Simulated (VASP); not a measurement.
**Cu2O (Cuprite): the relaxed cell at several levels**

Aim: relax Cu2O (Cuprite) at several levels and hold each cell against experiment. The levels: LDA, PBEsol, PBE, r2SCAN, PBE + D3(BJ), r2SCAN + rVV10, PBE + TS and optB86b-vdW. The start is a cell from a database of measured crystal structures.

Main program and level: VASP 6.6.1; LDA; plane waves and PAW (Cu, O), in the first sound run; inputs show where later runs differ.

Experimental background.

“Phonons, Nature of Bonding and Their Relation to Anomalous Thermal Expansion Behavior of M2O (M=Au, Ag, Cu)” (2013, arxiv:1311.4701) quotes from earlier work for Cu2O, cuprite, simple cubic (powder, 293 K): lattice constant a (cubic lattice parameter) 4.268 Å [room-temperature value, includes thermal expansion effects].

Most raw output is cut from this account.

The database entry behind the starting cell differs from later determinations by our own check (0.1 to 0.3 % short, probably kX units), so it need not match the best structure at ambient conditions.

## Step 1: Set-up

Before any relaxation, the start is as follows. The structure is cubic, space group Pn-3m (No. 224). Conventional cell: a = 4.260 Å, b = 4.260 Å, c = 4.260 Å, α = 90.00°, β = 90.00°, γ = 90.00°. Nearest to Cu lie 2 O at 1.84 Å. Nearest to O lie 4 Cu at 1.84 Å. Farther neighbours and most contacts between anions are not listed.

As a file:

```
Cu O
1.0
     4.26000    0.00000    0.00000
     0.00000    4.26000    0.00000
     0.00000    0.00000    4.26000
Cu O
4 2
Direct
  0.25000 0.25000 0.25000
  0.25000 0.75000 0.75000
  0.75000 0.75000 0.25000
  0.75000 0.25000 0.75000
  0.00000 0.00000 0.00000
  0.50000 0.50000 0.50000
```

## Step 2: Relaxation with LDA

Properties are meant for the cell that this level of theory prefers, so cell and atoms are relaxed first (ISIF = 3) until forces and stress are small; EDIFFG sets the threshold. LDA, the lowest rung, knows the local density alone.

INCAR

```
SYSTEM = Cu2O
PREC = Accurate
ENCUT = 560
EDIFF = 1E-06
NELM = 100
ISMEAR = -1
SIGMA = 0.05
LREAL = .FALSE.
ALGO = Normal
GGA = CA
NBANDS = 34
LASPH = .TRUE.
LORBIT = 11
LWAVE = .FALSE.
LCHARG = .FALSE.
KPAR = 4
IBRION = 2
NSW = 60
ISIF = 3
EDIFFG = -0.01
```

POSCAR

```
Cu2O
1.0
    4.2600000000      0.0000000000      0.0000000000
    0.0000000000      4.2600000000      0.0000000000
    0.0000000000      0.0000000000      4.2600000000
Cu O
4 2
Direct
    0.2500000000      0.2500000000      0.2500000000
    0.2500000000      0.7500000000      0.7500000000
    0.7500000000      0.7500000000      0.2500000000
    0.7500000000      0.2500000000      0.7500000000
    0.0000000000      0.0000000000      0.0000000000
    0.5000000000      0.5000000000      0.5000000000
```

KPOINTS

```
Automatic mesh
0
Gamma
5 5 5
0 0 0
```

Potentials, in the order of the species: Cu and O (PBE family, release 64).

The run is started by

```
mpirun -np 4 vasp_std
```

Elapsed: 11 s, on 4 MPI ranks of Intel Xeon 6975P-C (Granite Rapids), shared host; peak memory 0.7 GiB.

The gap is read on the k-mesh alone, so it is an upper bound where the band edges lie off the mesh. The PAW data sets were made with PBE, though LDA sets exist; this is a small mismatch. The run keeps the 48 symmetry operations of its start, so it cannot find a distortion of lower symmetry.

Step by step:

```tsv
step	energy less that of the first step (eV)	largest force (eV/Å)	pressure (GPa)	volume (Å³)
1	0.0000	0.0000	-7.14	77.31
2	-0.0691	0.0000	4.46	71.06
3	-0.0972	0.0000	-0.07	73.15
```

```tsv
conventional cell, symmetrised	before	after	change
a (Å)	4.260	4.182	-1.8 %
b (Å)	4.260	4.182	-1.8 %
c (Å)	4.260	4.182	-1.8 %
volume (Å³/atom)	12.88	12.19	-5.4 %
```

The relaxed structure:

```xyz
6
Lattice="4.1822 0.0000 0.0000 0.0000 4.1822 0.0000 0.0000 0.0000 4.1822" Properties=species:S:1:pos:R:3 pbc="T T T"
Cu    1.0455    1.0455    1.0455
Cu    1.0455    3.1366    3.1366
Cu    3.1366    3.1366    1.0455
Cu    3.1366    1.0455    3.1366
O     0.0000    0.0000    0.0000
O     2.0911    2.0911    2.0911
```

A gap read on the k-mesh alone can miss the band edges.

This step gave:

| Quantity | Value |
| --- | --- |
| electrons | 56 |
| bands | 34 |
| irreducible k-points | 10 |
| symmetry operations | 48 |
| free energy (TOTEN) | -32.72 eV |
| Fermi energy | 5.353 eV |
| pressure | -0.06618 GPa |
| metallic | no |
| valence top at k | 0, 0, 0 |
| conduction bottom at k | 0, 0, 0 |
| least direct gap at k | 0, 0, 0 |
| SCF cycles over all ionic steps | 36 |
| gap on the k-mesh | 0.6851 eV |
| least direct gap on the k-mesh | 0.6851 eV |

It ends with forces that vanish by symmetry and a pressure of -0.07 GPa. The volume lies -5.4 % from that of the database's start, which holds the thermal and zero-point expansion of its experiment. LDA is known to overbind. The conventional cell has a = 4.182 Å.

## Step 3: Relaxation with PBEsol

This step: PBEsol; plane waves and PAW (Cu, O) (VASP 6.6.1).

PBEsol restores the gradient expansion of exchange and is tuned for the cells of solids.

Changes to INCAR since step 2:

```diff
@@ -9,3 +9,3 @@
 ALGO = Normal
-GGA = CA
+GGA = PS
 NBANDS = 34
```

POSCAR is that of step 2.

KPOINTS is that of step 2.

The run is started by

```
mpirun -np 4 vasp_std
```

Elapsed: 14 s, on 4 MPI ranks; peak memory 0.84 GiB.

The PAW data sets were made with PBE, which is usual practice but a small mismatch for other functionals.

The steps of the relaxation:

```tsv
step	energy less that of the first step (eV)	largest force (eV/Å)	pressure (GPa)	volume (Å³)
1	0.0000	0.0000	-2.42	77.31
2	-0.0088	0.0000	1.13	75.15
3	-0.0113	0.0000	0.04	75.83
```

```tsv
conventional cell, symmetrised	before	after	change
a (Å)	4.260	4.233	-0.6 %
b (Å)	4.260	4.233	-0.6 %
c (Å)	4.260	4.233	-0.6 %
volume (Å³/atom)	12.88	12.64	-1.9 %
```

The relaxed structure:

```cif
data_structure
_symmetry_space_group_name_H-M 'P 1'
_symmetry_Int_Tables_number 1
_cell_length_a 4.2327
_cell_length_b 4.2327
_cell_length_c 4.2327
_cell_angle_alpha 90.000
_cell_angle_beta 90.000
_cell_angle_gamma 90.000
_cell_volume 75.83
loop_
_atom_site_label
_atom_site_type_symbol
_atom_site_fract_x
_atom_site_fract_y
_atom_site_fract_z
_atom_site_occupancy
Cu1 Cu 0.25000 0.25000 0.25000 1
Cu2 Cu 0.25000 0.75000 0.75000 1
Cu3 Cu 0.75000 0.75000 0.25000 1
Cu4 Cu 0.75000 0.25000 0.75000 1
O5 O 0.00000 0.00000 0.00000 1
O6 O 0.50000 0.50000 0.50000 1
```

This step gave:

- free energy (TOTEN): -29.97 eV
- energy at zero smearing: -29.97 eV
- Fermi energy: 5.141 eV
- pressure: 0.03606 GPa
- SCF cycles over all ionic steps: 33
- gap on the k-mesh: 0.5490 eV
- least direct gap on the k-mesh: 0.5490 eV

It ends at 12.64 Å³/atom, -1.9 % from the start, with 0.04 GPa left. The conventional cell has a = 4.233 Å.

## Step 4: Relaxation with PBE

This step: PBE; plane waves and PAW (Cu, O) (VASP 6.6.1).

PBE, the usual starting point, adds the gradient of the density.

Changes to INCAR since step 3:

```diff
@@ -9,3 +9,3 @@
 ALGO = Normal
-GGA = PS
+GGA = PE
 NBANDS = 34
```

POSCAR is that of step 3.

KPOINTS is that of step 3.

The run is started by

```
mpirun -np 4 vasp_std
```

Run time: 14 s. Hardware: 4 MPI ranks; peak memory 0.84 GiB.

The steps of the relaxation:

```tsv
step	energy less that of the first step (eV)	largest force (eV/Å)	pressure (GPa)	volume (Å³)
1	0.0000	0.0000	4.05	77.31
2	-0.0290	0.0000	-1.36	81.01
3	-0.0333	0.0000	0.03	80.00
```

```tsv
conventional cell, symmetrised	before	after	change
a (Å)	4.260	4.309	+1.1 %
b (Å)	4.260	4.309	+1.1 %
c (Å)	4.260	4.309	+1.1 %
volume (Å³/atom)	12.88	13.33	+3.5 %
```

The relaxed structure:

```xyz
6
Lattice="4.3089 0.0000 0.0000 0.0000 4.3089 0.0000 0.0000 0.0000 4.3089" Properties=species:S:1:pos:R:3 pbc="T T T"
Cu    1.0772    1.0772    1.0772
Cu    1.0772    3.2317    3.2317
Cu    3.2317    3.2317    1.0772
Cu    3.2317    1.0772    3.2317
O     0.0000    0.0000    0.0000
O     2.1545    2.1545    2.1545
```

It ends at 13.33 Å³/atom, +3.5 % from the start, with 0.03 GPa left. The conventional cell has a = 4.309 Å.

## Step 5: Relaxation with r2SCAN

This step: r2SCAN; plane waves and PAW (Cu, O) (VASP 6.6.1).

r2SCAN adds the kinetic-energy density, costs more than a GGA and is run with LASPH.

Changes to INCAR since step 4:

```diff
@@ -9,5 +9,5 @@
 ALGO = Normal
-GGA = PE
+METAGGA = R2SCAN
+LASPH = .TRUE.
 NBANDS = 34
-LASPH = .TRUE.
 LORBIT = 11
```

POSCAR is that of step 4.

KPOINTS is that of step 4.

The run is started by

```
mpirun -np 4 vasp_std
```

Wall time 29 s (4 MPI ranks); peak memory 0.89 GiB.

Little changed from the start: no atom moved by 0.005 Å and no cell edge by 0.1 %.

It ends at 12.86 Å³/atom, -0.2 % from the start, with -0.02 GPa left. The conventional cell has a = 4.257 Å.

## Step 6: Relaxation with PBE + D3(BJ)

This step: PBE with D3(BJ); plane waves and PAW (Cu, O) (VASP 6.6.1).

A dispersion term adds the long-range attraction that semilocal functionals lack. D3 with Becke-Johnson damping keeps a finite attraction at short range.

Changes to INCAR since step 5:

```diff
@@ -9,5 +9,6 @@
 ALGO = Normal
-METAGGA = R2SCAN
+GGA = PE
+IVDW = 12
+NBANDS = 34
 LASPH = .TRUE.
-NBANDS = 34
 LORBIT = 11
```

POSCAR is that of step 5.

KPOINTS is that of step 5.

The run is started by

```
mpirun -np 4 vasp_std
```

Elapsed: 6.2 s, on 4 MPI ranks; peak memory 0.85 GiB.

It ends at 12.88 Å³/atom, under 0.05 % from the start, with 0.12 GPa left. The conventional cell has a = 4.260 Å. Against plain PBE, the dispersion term moves a by -1.1 %.

## Step 7: Relaxation with r2SCAN + rVV10

This step: r2SCAN with rVV10; plane waves and PAW (Cu, O) (VASP 6.6.1).

LUSE_VDW switches on a nonlocal correlation term for dispersion.

Changes to INCAR since step 6:

```diff
@@ -9,6 +9,9 @@
 ALGO = Normal
-GGA = PE
-IVDW = 12
+METAGGA = R2SCAN
+LUSE_VDW = .TRUE.
+IVDW_NL = 2
+BPARAM = 11.95
+CPARAM = 0.0093
+LASPH = .TRUE.
 NBANDS = 34
-LASPH = .TRUE.
 LORBIT = 11
```

POSCAR is that of step 6.

KPOINTS is that of step 6.

The run is started by

```
mpirun -np 4 vasp_std
```

Run time: 2.2 min. Hardware: 4 MPI ranks; peak memory 1.6 GiB.

It ends at 12.73 Å³/atom, -1.2 % from the start, with -0.02 GPa left. The conventional cell has a = 4.242 Å. Against plain r2SCAN, the dispersion term moves a by -0.3 %.

## Step 8: Relaxation with PBE + TS

This step: PBE with TS; plane waves and PAW (Cu, O) (VASP 6.6.1).

The Tkatchenko-Scheffler scheme scales free-atom polarisabilities by Hirshfeld volumes.

Changes to INCAR since step 7:

```diff
@@ -9,9 +9,6 @@
 ALGO = Normal
-METAGGA = R2SCAN
-LUSE_VDW = .TRUE.
-IVDW_NL = 2
-BPARAM = 11.95
-CPARAM = 0.0093
+GGA = PE
+IVDW = 20
+NBANDS = 34
 LASPH = .TRUE.
-NBANDS = 34
 LORBIT = 11
```

POSCAR is that of step 7.

KPOINTS is that of step 7.

The run is started by

```
mpirun -np 4 vasp_std
```

Run time: 15 s. Hardware: 4 MPI ranks; peak memory 0.87 GiB.

It ends at 12.94 Å³/atom, +0.4 % from the start, with -0.06 GPa left. The conventional cell has a = 4.266 Å. Against plain PBE, the dispersion term moves a by -1.0 %.

## Step 9: Relaxation with optB86b-vdW

This step: optB86b-vdW; plane waves and PAW (Cu, O) (VASP 6.6.1).

optB86b-vdW pairs nonlocal correlation with a less repulsive exchange of B86b form.

Changes to INCAR since step 8:

```diff
@@ -9,6 +9,9 @@
 ALGO = Normal
-GGA = PE
-IVDW = 20
+GGA = MK
+AGGAC = 0
+LUSE_VDW = .TRUE.
+PARAM1 = 0.1234
+PARAM2 = 1
+LASPH = .TRUE.
 NBANDS = 34
-LASPH = .TRUE.
 LORBIT = 11
```

POSCAR is that of step 8.

KPOINTS is that of step 8.

The run is started by

```
mpirun -np 4 vasp_std
```

Wall time 1.7 min (4 MPI ranks); peak memory 1.9 GiB; 6.4 min of CPU time.

It ends at 13.00 Å³/atom, +0.9 % from the start, with -0.03 GPa left. The conventional cell has a = 4.273 Å.

## Step 10: The cells as a table

This step: relaxed cells at several levels; plane waves and PAW (VASP 6.6.1).

This step runs nothing: it gathers the runs above.

Lengths are those of the conventional cell; cost is the wall time of each run, as given at its step, times its ranks, without the set-up around it. Results by level, by row:

```tsv
level	volume (Å³/atom)	change from the start (%)	a (Å)	cost (core minutes)
LDA	12.19	-5.4	4.182	0.733
PBEsol	12.64	-1.9	4.233	0.907
PBE	13.33	3.5	4.309	0.96
r2SCAN	12.86	-0.2	4.257	1.93
PBE + D3(BJ)	12.88	0	4.26	0.413
r2SCAN + rVV10	12.73	-1.2	4.242	9
PBE + TS	12.94	0.4	4.266	0.973
optB86b-vdW	13	0.9	4.273	6.87
```

## Step 11: What came out

* volume, LDA: 12.19 Å³/atom
* volume, PBEsol: 12.64 Å³/atom
* volume, PBE: 13.33 Å³/atom
* volume, r2SCAN: 12.86 Å³/atom
* volume, PBE + D3(BJ): 12.88 Å³/atom
* volume, r2SCAN + rVV10: 12.73 Å³/atom
* volume, PBE + TS: 12.94 Å³/atom
* volume, optB86b-vdW: 13.00 Å³/atom

**Reading.** For Cu2O (Cuprite) the levels give volumes between 12.19 Å³/atom (LDA) and 13.33 Å³/atom (PBE), a spread of 9.4 %, while the cost of the finished runs spans a factor of 22. Within 1 % of experiment on every length: PBEsol, PBE, r2SCAN, PBE + D3(BJ), r2SCAN + rVV10, PBE + TS and optB86b-vdW. The nearest, PBE + TS, took 2.4 times the core time of PBE + D3(BJ) and lowers the largest miss from 0.19 to 0.04 %. Thermal and zero-point expansion, often some tenths of a per cent in length, bear on this order: with the measured lengths lowered by an assumed 0.4 % the nearest becomes r2SCAN. The costs hold the number of ionic steps as well as the price of the functional. The closing table has room for seven levels; optB86b-vdW stands in the table of levels alone. Adding D3(BJ) to PBE changes the volume by -3.4 % (a by -1.1 %). Adding rVV10 to r2SCAN changes the volume by -1.0 % (a by -0.3 %). Adding TS to PBE changes the volume by -3.0 % (a by -1.0 %). Within 0.02 Å all end in space group Pn-3m; the runs can't lower the symmetry of the start. Each is a single relaxation on the plane waves of the start cell, so larger changes of volume carry a basis-set error that was not tested here.

Computed beside measured:

| quantity | measured | LDA | PBEsol | PBE | r2SCAN | PBE + D3(BJ) | r2SCAN + rVV10 | PBE + TS |
| --- | --- | --- | --- | --- | --- | --- | --- | --- |
| lattice constant a (Å) | 4.268 | 4.182 (-2.0 %) | 4.233 (-0.8 %) | 4.309 (+1.0 %) | 4.257 (-0.3 %) | 4.260 (-0.2 %) | 4.242 (-0.6 %) | 4.266 (-0.0 %) |

Measured values from arxiv:1311.4701 (2013).

How well it matches: For the lattice constant a, of the levels listed nearest comes PBE + TS (-0.0 %, good agreement) and farthest LDA (-2.0 %, a clear miss). The grades are ours: good and fair within 0.7 and 1.5 % for the lattice constant a. For lattice constants the calculation has a static lattice, without zero-point motion or thermal expansion (measured at up to 293 K).

[Lines on the potential files, build, host, timing and source positions are cut from VASP's logs without a mark.]

[Logs are printed without paths, hosts, clocks, repeated set-up lines and the standing remarks that a program may print on its own settings, such as how far it seeks lower states.]

[Hosts, paths, dates, database ids (printed as entryN), source tags and the programs' standing remarks are cut or masked in the printed files.]

[A measured line is paired with the nearest computed mode of its activity, which favours agreement.]

[In band tables of VASP the shares of atoms and orbitals are scaled to a sum of 1 inside the atoms' spheres.]
